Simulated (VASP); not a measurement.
# HfC (Fm-3m) in VASP: a series of runs, part 5 of 7

VASP 6.6.1.

### 70 Equation of state, LDA, 12.95 Å³/atom

Input file INCAR:

```
PREC = Accurate
ENCUT = 450
EDIFF = 1E-5
ISMEAR = -1
SIGMA = 0.15
LREAL = F
LASPH = T
NELM = 100
ALGO = Normal
ISIF = 2
LWAVE = F
LCHARG = F
ADDGRID = F
```

Input file KPOINTS:

```
regular mesh
0
Gamma
  13 13 13
```

Input file POSCAR:

```
HfC
1.0
    0.0000000000      2.3480212992      2.3480212992
    2.3480212992      0.0000000000      2.3480212992
    2.3480212992      2.3480212992      0.0000000000
Hf C
1 1
Direct
    0.5000000000      0.5000000000      0.5000000000
    0.0000000000      0.0000000000      0.0000000000
```

On the command line:

```
> cat potpaw_LDA.64/Hf/POTCAR potpaw_LDA.64/C/POTCAR > POTCAR
> mpirun -np 1 vasp_std > vasp.out
```

Wall time 28 s (1 thread of AMD EPYC, shared host); peak memory 0.11 GiB.

These settings aren't checked as converged: the numbers below hold their error.

Results:

* Free energy: -22.8683 eV
* Band gap on the k mesh: none (metal or under the smearing width)

Caveat: the cutoff is under 1.25 times the usual one of these potentials, so pressure, stress and relaxed cells hold a basis-set (Pulay) error.

### 71 Equation of state, LDA, 12.19 Å³/atom

Edit INCAR of step 70 so:

```diff
@@ -2,3 +2,3 @@
 ENCUT = 450
-EDIFF = 1E-5
+EDIFF = 1E-6
 ISMEAR = -1
```

KPOINTS is that of step 70.

Input file POSCAR:

```
HfC
1.0
    0.0000000000      2.3015135458      2.3015135458
    2.3015135458      0.0000000000      2.3015135458
    2.3015135458      2.3015135458      0.0000000000
Hf C
1 1
Direct
    0.5000000000      0.5000000000      0.5000000000
    0.0000000000      0.0000000000      0.0000000000
```

On the command line:

```
> cat potpaw_LDA.64/Hf/POTCAR potpaw_LDA.64/C/POTCAR > POTCAR
> mpirun -np 1 vasp_std > vasp.out
```

Run time: 30 s. Hardware: 1 thread of AMD EPYC, shared host; peak memory 0.11 GiB.

The run converged, but some of its settings lie outside the range that counts as converged, so its numbers aren't taken as properties of the crystal.

Results:

- Free energy: -22.9755 eV
- Band gap on the k mesh: none (metal or under the smearing width)

Caveat: the cutoff is under 1.25 times the usual one of these potentials, so pressure, stress and relaxed cells hold a basis-set (Pulay) error.

### 72 Equation of state, LDA, 12.95 Å³/atom

INCAR is that of step 71.

KPOINTS is that of step 71.

Input file POSCAR:

```
HfC
1.0
    0.0000000000      2.3480212992      2.3480212992
    2.3480212992      0.0000000000      2.3480212992
    2.3480212992      2.3480212992      0.0000000000
Hf C
1 1
Direct
    0.5000000000      0.5000000000      0.5000000000
    0.0000000000      0.0000000000      0.0000000000
```

Potentials or basis: VASP PAW LDA potentials, release 64 (Hf, C).

On the command line:

```
> cat potpaw_LDA.64/Hf/POTCAR potpaw_LDA.64/C/POTCAR > POTCAR
> mpirun -np 1 vasp_std > vasp.out
```

Run time: 33 s. Hardware: 1 thread of AMD EPYC, shared host; peak memory 0.11 GiB.

The run converged, but some of its settings lie outside the range that counts as converged, so its numbers aren't taken as properties of the crystal.

Results:

```yaml
Free_energy: -22.8683 eV
Band_gap_on_the_k_mesh: none (metal or under the smearing width)
```

Caveat: the cutoff is under 1.25 times the usual one of these potentials, so pressure, stress and relaxed cells hold a basis-set (Pulay) error.

### 73 Equation of state, LDA, 12.19 Å³/atom

Input file INCAR:

```
PREC = Accurate
ENCUT = 450
EDIFF = 1E-7
ISMEAR = -1
SIGMA = 0.15
LREAL = F
LASPH = T
NELM = 100
ALGO = Normal
ISIF = 2
LWAVE = F
LCHARG = F
ADDGRID = T
```

KPOINTS is that of step 72.

Input file POSCAR:

```
HfC
1.0
    0.0000000000      2.3015135458      2.3015135458
    2.3015135458      0.0000000000      2.3015135458
    2.3015135458      2.3015135458      0.0000000000
Hf C
1 1
Direct
    0.5000000000      0.5000000000      0.5000000000
    0.0000000000      0.0000000000      0.0000000000
```

On the command line:

```
> cat potpaw_LDA.64/Hf/POTCAR potpaw_LDA.64/C/POTCAR > POTCAR
> mpirun -np 1 vasp_std > vasp.out
```

Run time: 39 s. Hardware: 1 thread of AMD EPYC, shared host; peak memory 0.19 GiB.

The run converged, but some of its settings lie outside the range that counts as converged, so its numbers aren't taken as properties of the crystal.

What came out:

```yaml
Free_energy: -22.9755 eV
Band_gap_on_the_k_mesh: none (metal or under the smearing width)
```

Caveat: the cutoff is under 1.25 times the usual one of these potentials, so pressure, stress and relaxed cells hold a basis-set (Pulay) error.

### 74 Equation of state, LDA, 12.95 Å³/atom

INCAR is that of step 73.

KPOINTS is that of step 73.

Input file POSCAR:

```
HfC
1.0
    0.0000000000      2.3480212992      2.3480212992
    2.3480212992      0.0000000000      2.3480212992
    2.3480212992      2.3480212992      0.0000000000
Hf C
1 1
Direct
    0.5000000000      0.5000000000      0.5000000000
    0.0000000000      0.0000000000      0.0000000000
```

On the command line:

```
> cat potpaw_LDA.64/Hf/POTCAR potpaw_LDA.64/C/POTCAR > POTCAR
> mpirun -np 1 vasp_std > vasp.out
```

Wall time 35 s (1 thread of AMD EPYC, shared host); peak memory 0.19 GiB.

The run converged, but some of its settings lie outside the range that counts as converged, so its numbers aren't taken as properties of the crystal.

Results:

- Free energy: -22.8683 eV
- Band gap on the k mesh: none (metal or under the smearing width)

Caveat: the cutoff is under 1.25 times the usual one of these potentials, so pressure, stress and relaxed cells hold a basis-set (Pulay) error.

### 75 Equation of state, LDA, 12.19 Å³/atom

Edit INCAR of step 74 so:

```diff
@@ -6,3 +6,3 @@
 LREAL = F
-LASPH = T
+LASPH = F
 NELM = 100
@@ -12,2 +12,2 @@
 LCHARG = F
-ADDGRID = T
+ADDGRID = F
```

KPOINTS is that of step 74.

Input file POSCAR:

```
HfC
1.0
    0.0000000000      2.3015135458      2.3015135458
    2.3015135458      0.0000000000      2.3015135458
    2.3015135458      2.3015135458      0.0000000000
Hf C
1 1
Direct
    0.5000000000      0.5000000000      0.5000000000
    0.0000000000      0.0000000000      0.0000000000
```

Potentials or basis: VASP PAW LDA potentials, release 64 (Hf, C).

On the command line:

```
> cat potpaw_LDA.64/Hf/POTCAR potpaw_LDA.64/C/POTCAR > POTCAR
> mpirun -np 1 vasp_std > vasp.out
```

Wall time 32 s (1 thread of AMD EPYC, shared host); peak memory 0.11 GiB.

These settings aren't checked as converged: the numbers below hold their error.

What came out:

| Quantity | Value |
| --- | --- |
| Free energy | -22.9755 eV |
| Band gap on the k mesh | none (metal or under the smearing width) |

Caveat: the cutoff is under 1.25 times the usual one of these potentials, so pressure, stress and relaxed cells hold a basis-set (Pulay) error.

### 76 Equation of state, LDA, 12.95 Å³/atom

INCAR is that of step 75.

KPOINTS is that of step 75.

Input file POSCAR:

```
HfC
1.0
    0.0000000000      2.3480212992      2.3480212992
    2.3480212992      0.0000000000      2.3480212992
    2.3480212992      2.3480212992      0.0000000000
Hf C
1 1
Direct
    0.5000000000      0.5000000000      0.5000000000
    0.0000000000      0.0000000000      0.0000000000
```

On the command line:

```
> cat potpaw_LDA.64/Hf/POTCAR potpaw_LDA.64/C/POTCAR > POTCAR
> mpirun -np 1 vasp_std > vasp.out
```

Run time: 31 s. Hardware: 1 thread of AMD EPYC, shared host; peak memory 0.1 GiB.

The run converged, but some of its settings lie outside the range that counts as converged, so its numbers aren't taken as properties of the crystal.

Results:

* Free energy: -22.8683 eV
* Band gap on the k mesh: none (metal or under the smearing width)

Caveat: the cutoff is under 1.25 times the usual one of these potentials, so pressure, stress and relaxed cells hold a basis-set (Pulay) error.

### 77 Equation of state, LDA, 12.19 Å³/atom

Input file INCAR:

```
PREC = Normal
ENCUT = 450
EDIFF = 1E-4
ISMEAR = -1
SIGMA = 0.15
LREAL = Auto
LASPH = T
NELM = 100
ALGO = Normal
ISIF = 2
LWAVE = F
LCHARG = F
ADDGRID = F
```

KPOINTS is that of step 76.

Input file POSCAR:

```
HfC
1.0
    0.0000000000      2.3015135458      2.3015135458
    2.3015135458      0.0000000000      2.3015135458
    2.3015135458      2.3015135458      0.0000000000
Hf C
1 1
Direct
    0.5000000000      0.5000000000      0.5000000000
    0.0000000000      0.0000000000      0.0000000000
```

On the command line:

```
> cat potpaw_LDA.64/Hf/POTCAR potpaw_LDA.64/C/POTCAR > POTCAR
> mpirun -np 1 vasp_std > vasp.out
```

Run time: 28 s. Hardware: 1 thread of AMD EPYC, shared host; peak memory 0.09 GiB.

The run converged, but some of its settings lie outside the range that counts as converged, so its numbers aren't taken as properties of the crystal.

Results:

| Item | Value |
| --- | --- |
| Free energy | -22.9765 eV |
| Band gap on the k mesh | none (metal or under the smearing width) |

Caveat: the cutoff is under 1.25 times the usual one of these potentials, so pressure, stress and relaxed cells hold a basis-set (Pulay) error.

### 78 Equation of state, LDA, 12.95 Å³/atom

INCAR is that of step 77.

KPOINTS is that of step 77.

Input file POSCAR:

```
HfC
1.0
    0.0000000000      2.3480212992      2.3480212992
    2.3480212992      0.0000000000      2.3480212992
    2.3480212992      2.3480212992      0.0000000000
Hf C
1 1
Direct
    0.5000000000      0.5000000000      0.5000000000
    0.0000000000      0.0000000000      0.0000000000
```

Potentials or basis: VASP PAW LDA potentials, release 64 (Hf, C).

On the command line:

```
> cat potpaw_LDA.64/Hf/POTCAR potpaw_LDA.64/C/POTCAR > POTCAR
> mpirun -np 1 vasp_std > vasp.out
```

It took 25 s on 1 thread of AMD EPYC, shared host; peak memory 0.09 GiB.

These settings aren't checked as converged: the numbers below hold their error.

What came out:

| Quantity | Value |
| --- | --- |
| Free energy | -22.8692 eV |
| Band gap on the k mesh | none (metal or under the smearing width) |

Caveat: the cutoff is under 1.25 times the usual one of these potentials, so pressure, stress and relaxed cells hold a basis-set (Pulay) error.

### 79 Equation of state, LDA, 12.19 Å³/atom

Input file INCAR:

```
PREC = Accurate
ENCUT = 700
EDIFF = 1E-7
ISMEAR = -1
SIGMA = 0.15
LREAL = F
LASPH = T
NELM = 100
ALGO = Normal
ISIF = 2
LWAVE = F
LCHARG = F
ADDGRID = F
```

Input file KPOINTS:

```
regular mesh
0
Gamma
  11 11 11
```

Input file POSCAR:

```
HfC
1.0
    0.0000000000      2.3015135458      2.3015135458
    2.3015135458      0.0000000000      2.3015135458
    2.3015135458      2.3015135458      0.0000000000
Hf C
1 1
Direct
    0.5000000000      0.5000000000      0.5000000000
    0.0000000000      0.0000000000      0.0000000000
```

On the command line:

```
> cat potpaw_LDA.64/Hf/POTCAR potpaw_LDA.64/C/POTCAR > POTCAR
> mpirun -np 1 vasp_std > vasp.out
```

It took 31 s on 1 thread of AMD EPYC, shared host; peak memory 0.13 GiB.

The run converged, but some of its settings lie outside the range that counts as converged, so its numbers aren't taken as properties of the crystal.

Results:

- Free energy: -22.9758 eV
- Pressure: -4.2 GPa
- Band gap on the k mesh: none (metal or under the smearing width)

### 80 Equation of state, LDA, 12.95 Å³/atom

INCAR is that of step 79.

KPOINTS is that of step 79.

Input file POSCAR:

```
HfC
1.0
    0.0000000000      2.3480212992      2.3480212992
    2.3480212992      0.0000000000      2.3480212992
    2.3480212992      2.3480212992      0.0000000000
Hf C
1 1
Direct
    0.5000000000      0.5000000000      0.5000000000
    0.0000000000      0.0000000000      0.0000000000
```

On the command line:

```
> cat potpaw_LDA.64/Hf/POTCAR potpaw_LDA.64/C/POTCAR > POTCAR
> mpirun -np 1 vasp_std > vasp.out
```

Run time: 46 s. Hardware: 1 thread of AMD EPYC, shared host; peak memory 0.14 GiB.

The run converged, but some of its settings lie outside the range that counts as converged, so its numbers aren't taken as properties of the crystal.

What came out:

| Property | Result |
| --- | --- |
| Free energy | -22.8686 eV |
| Pressure | -18.1 GPa |
| Band gap on the k mesh | none (metal or under the smearing width) |

### 81 Equation of state, LDA, 12.19 Å³/atom

Edit INCAR of step 80 so:

```diff
@@ -1,3 +1,3 @@
 PREC = Accurate
-ENCUT = 700
+ENCUT = 400
 EDIFF = 1E-7
```

Input file KPOINTS:

```
regular mesh
0
Gamma
  15 15 15
```

Input file POSCAR:

```
HfC
1.0
    0.0000000000      2.3015135458      2.3015135458
    2.3015135458      0.0000000000      2.3015135458
    2.3015135458      2.3015135458      0.0000000000
Hf C
1 1
Direct
    0.5000000000      0.5000000000      0.5000000000
    0.0000000000      0.0000000000      0.0000000000
```

Potentials or basis: VASP PAW LDA potentials, release 64 (Hf, C).

On the command line:

```
> cat potpaw_LDA.64/Hf/POTCAR potpaw_LDA.64/C/POTCAR > POTCAR
> mpirun -np 1 vasp_std > vasp.out
```

Wall time 53 s (1 thread of AMD EPYC, shared host); peak memory 0.11 GiB.

These settings aren't checked as converged: the numbers below hold their error.

What came out:

```yaml
Free_energy: -22.9804 eV
Band_gap_on_the_k_mesh: none (metal or under the smearing width)
```

Caveat: the cutoff is under 1.25 times the usual one of these potentials, so pressure, stress and relaxed cells hold a basis-set (Pulay) error.

### 82 Equation of state, LDA, 12.95 Å³/atom

INCAR is that of step 81.

KPOINTS is that of step 81.

Input file POSCAR:

```
HfC
1.0
    0.0000000000      2.3480212992      2.3480212992
    2.3480212992      0.0000000000      2.3480212992
    2.3480212992      2.3480212992      0.0000000000
Hf C
1 1
Direct
    0.5000000000      0.5000000000      0.5000000000
    0.0000000000      0.0000000000      0.0000000000
```

On the command line:

```
> cat potpaw_LDA.64/Hf/POTCAR potpaw_LDA.64/C/POTCAR > POTCAR
> mpirun -np 1 vasp_std > vasp.out
```

Run time: 42 s. Hardware: 1 thread of AMD EPYC, shared host; peak memory 0.11 GiB.

These settings aren't checked as converged: the numbers below hold their error.

Results:

```
Free energy            : -22.8734 eV
Band gap on the k mesh : none (metal or under the smearing width)
```

Caveat: the cutoff is under 1.25 times the usual one of these potentials, so pressure, stress and relaxed cells hold a basis-set (Pulay) error.

### 83 Equation of state, LDA, 12.19 Å³/atom

Edit INCAR of step 82 so:

```diff
@@ -1,3 +1,3 @@
 PREC = Accurate
-ENCUT = 400
+ENCUT = 550
 EDIFF = 1E-7
```

Input file KPOINTS:

```
regular mesh
0
Gamma
  13 13 13
```

Input file POSCAR:

```
HfC
1.0
    0.0000000000      2.3015135458      2.3015135458
    2.3015135458      0.0000000000      2.3015135458
    2.3015135458      2.3015135458      0.0000000000
Hf C
1 1
Direct
    0.5000000000      0.5000000000      0.5000000000
    0.0000000000      0.0000000000      0.0000000000
```

On the command line:

```
> cat potpaw_LDA.64/Hf/POTCAR potpaw_LDA.64/C/POTCAR > POTCAR
> mpirun -np 1 vasp_std > vasp.out
```

It took 44 s on 1 thread of AMD EPYC, shared host; peak memory 0.13 GiB.

These settings aren't checked as converged: the numbers below hold their error.

Results:

| Item | Value |
| --- | --- |
| Free energy | -22.9733 eV |
| Pressure | -4.1 GPa |
| Band gap on the k mesh | none (metal or under the smearing width) |

### 84 Equation of state, LDA, 12.95 Å³/atom

INCAR is that of step 83.

KPOINTS is that of step 83.

Input file POSCAR:

```
HfC
1.0
    0.0000000000      2.3480212992      2.3480212992
    2.3480212992      0.0000000000      2.3480212992
    2.3480212992      2.3480212992      0.0000000000
Hf C
1 1
Direct
    0.5000000000      0.5000000000      0.5000000000
    0.0000000000      0.0000000000      0.0000000000
```

Potentials or basis: VASP PAW LDA potentials, release 64 (Hf, C).

On the command line:

```
> cat potpaw_LDA.64/Hf/POTCAR potpaw_LDA.64/C/POTCAR > POTCAR
> mpirun -np 1 vasp_std > vasp.out
```

Wall time 50 s (1 thread of AMD EPYC, shared host); peak memory 0.13 GiB.

The run converged, but some of its settings lie outside the range that counts as converged, so its numbers aren't taken as properties of the crystal.

Results:

* Free energy: -22.8662 eV
* Pressure: -18.1 GPa
* Band gap on the k mesh: none (metal or under the smearing width)

### 85 Equation of state, LDA, 12.19 Å³/atom

Edit INCAR of step 84 so:

```diff
@@ -1,3 +1,3 @@
 PREC = Accurate
-ENCUT = 550
+ENCUT = 450
 EDIFF = 1E-7
```

Input file KPOINTS:

```
regular mesh
0
Gamma
  15 15 15
```

Input file POSCAR:

```
HfC
1.0
    0.0000000000      2.3015135458      2.3015135458
    2.3015135458      0.0000000000      2.3015135458
    2.3015135458      2.3015135458      0.0000000000
Hf C
1 1
Direct
    0.5000000000      0.5000000000      0.5000000000
    0.0000000000      0.0000000000      0.0000000000
```

On the command line:

```
> cat potpaw_LDA.64/Hf/POTCAR potpaw_LDA.64/C/POTCAR > POTCAR
> mpirun -np 1 vasp_std > vasp.out
```

Wall time 41 s (1 thread of AMD EPYC, shared host); peak memory 0.11 GiB.

The run converged, but some of its settings lie outside the range that counts as converged, so its numbers aren't taken as properties of the crystal.

Results:

* Free energy: -22.9755 eV
* Band gap on the k mesh: none (metal or under the smearing width)

Caveat: the cutoff is under 1.25 times the usual one of these potentials, so pressure, stress and relaxed cells hold a basis-set (Pulay) error.

### 86 Equation of state, LDA, 12.95 Å³/atom

INCAR is that of step 85.

KPOINTS is that of step 85.

Input file POSCAR:

```
HfC
1.0
    0.0000000000      2.3480212992      2.3480212992
    2.3480212992      0.0000000000      2.3480212992
    2.3480212992      2.3480212992      0.0000000000
Hf C
1 1
Direct
    0.5000000000      0.5000000000      0.5000000000
    0.0000000000      0.0000000000      0.0000000000
```

On the command line:

```
> cat potpaw_LDA.64/Hf/POTCAR potpaw_LDA.64/C/POTCAR > POTCAR
> mpirun -np 1 vasp_std > vasp.out
```

Run time: 44 s. Hardware: 1 thread of AMD EPYC, shared host; peak memory 0.12 GiB.

The run converged, but some of its settings lie outside the range that counts as converged, so its numbers aren't taken as properties of the crystal.

Results:

```yaml
Free_energy: -22.8683 eV
Band_gap_on_the_k_mesh: none (metal or under the smearing width)
```

Caveat: the cutoff is under 1.25 times the usual one of these potentials, so pressure, stress and relaxed cells hold a basis-set (Pulay) error.

### 87 Equation of state, LDA, 12.19 Å³/atom

Edit INCAR of step 86 so:

```diff
@@ -4,3 +4,3 @@
 ISMEAR = -1
-SIGMA = 0.15
+SIGMA = 0.4
 LREAL = F
```

KPOINTS is that of step 86.

Input file POSCAR:

```
HfC
1.0
    0.0000000000      2.3015135458      2.3015135458
    2.3015135458      0.0000000000      2.3015135458
    2.3015135458      2.3015135458      0.0000000000
Hf C
1 1
Direct
    0.5000000000      0.5000000000      0.5000000000
    0.0000000000      0.0000000000      0.0000000000
```

Potentials or basis: VASP PAW LDA potentials, release 64 (Hf, C).

On the command line:

```
> cat potpaw_LDA.64/Hf/POTCAR potpaw_LDA.64/C/POTCAR > POTCAR
> mpirun -np 1 vasp_std > vasp.out
```

Wall time 43 s (1 thread of AMD EPYC, shared host); peak memory 0.11 GiB.

The run converged, but some of its settings lie outside the range that counts as converged, so its numbers aren't taken as properties of the crystal.

Results:

```
Free energy            : -23.0589 eV
Band gap on the k mesh : none (metal or under the smearing width)
```

Caveat: the cutoff is under 1.25 times the usual one of these potentials, so pressure, stress and relaxed cells hold a basis-set (Pulay) error.

### 88 Equation of state, LDA, 12.95 Å³/atom

INCAR is that of step 87.

KPOINTS is that of step 87.

Input file POSCAR:

```
HfC
1.0
    0.0000000000      2.3480212992      2.3480212992
    2.3480212992      0.0000000000      2.3480212992
    2.3480212992      2.3480212992      0.0000000000
Hf C
1 1
Direct
    0.5000000000      0.5000000000      0.5000000000
    0.0000000000      0.0000000000      0.0000000000
```

On the command line:

```
> cat potpaw_LDA.64/Hf/POTCAR potpaw_LDA.64/C/POTCAR > POTCAR
> mpirun -np 1 vasp_std > vasp.out
```

It took 41 s on 1 thread of AMD EPYC, shared host; peak memory 0.11 GiB.

These settings aren't checked as converged: the numbers below hold their error.

What came out:

- Free energy: -22.9565 eV
- Band gap on the k mesh: none (metal or under the smearing width)

Caveat: the cutoff is under 1.25 times the usual one of these potentials, so pressure, stress and relaxed cells hold a basis-set (Pulay) error.

### 89 Equation of state, LDA, 12.19 Å³/atom

Edit INCAR of step 88 so:

```diff
@@ -4,3 +4,3 @@
 ISMEAR = -1
-SIGMA = 0.4
+SIGMA = 0.2
 LREAL = F
```

KPOINTS is that of step 88.

Input file POSCAR:

```
HfC
1.0
    0.0000000000      2.3015135458      2.3015135458
    2.3015135458      0.0000000000      2.3015135458
    2.3015135458      2.3015135458      0.0000000000
Hf C
1 1
Direct
    0.5000000000      0.5000000000      0.5000000000
    0.0000000000      0.0000000000      0.0000000000
```

On the command line:

```
> cat potpaw_LDA.64/Hf/POTCAR potpaw_LDA.64/C/POTCAR > POTCAR
> mpirun -np 1 vasp_std > vasp.out
```

Run time: 52 s. Hardware: 1 thread of AMD EPYC, shared host; peak memory 0.11 GiB.

These settings aren't checked as converged: the numbers below hold their error.

Results:

| Property | Result |
| --- | --- |
| Free energy | -22.9846 eV |
| Band gap on the k mesh | none (metal or under the smearing width) |

Caveat: the cutoff is under 1.25 times the usual one of these potentials, so pressure, stress and relaxed cells hold a basis-set (Pulay) error.

[end of part 5 of 7]
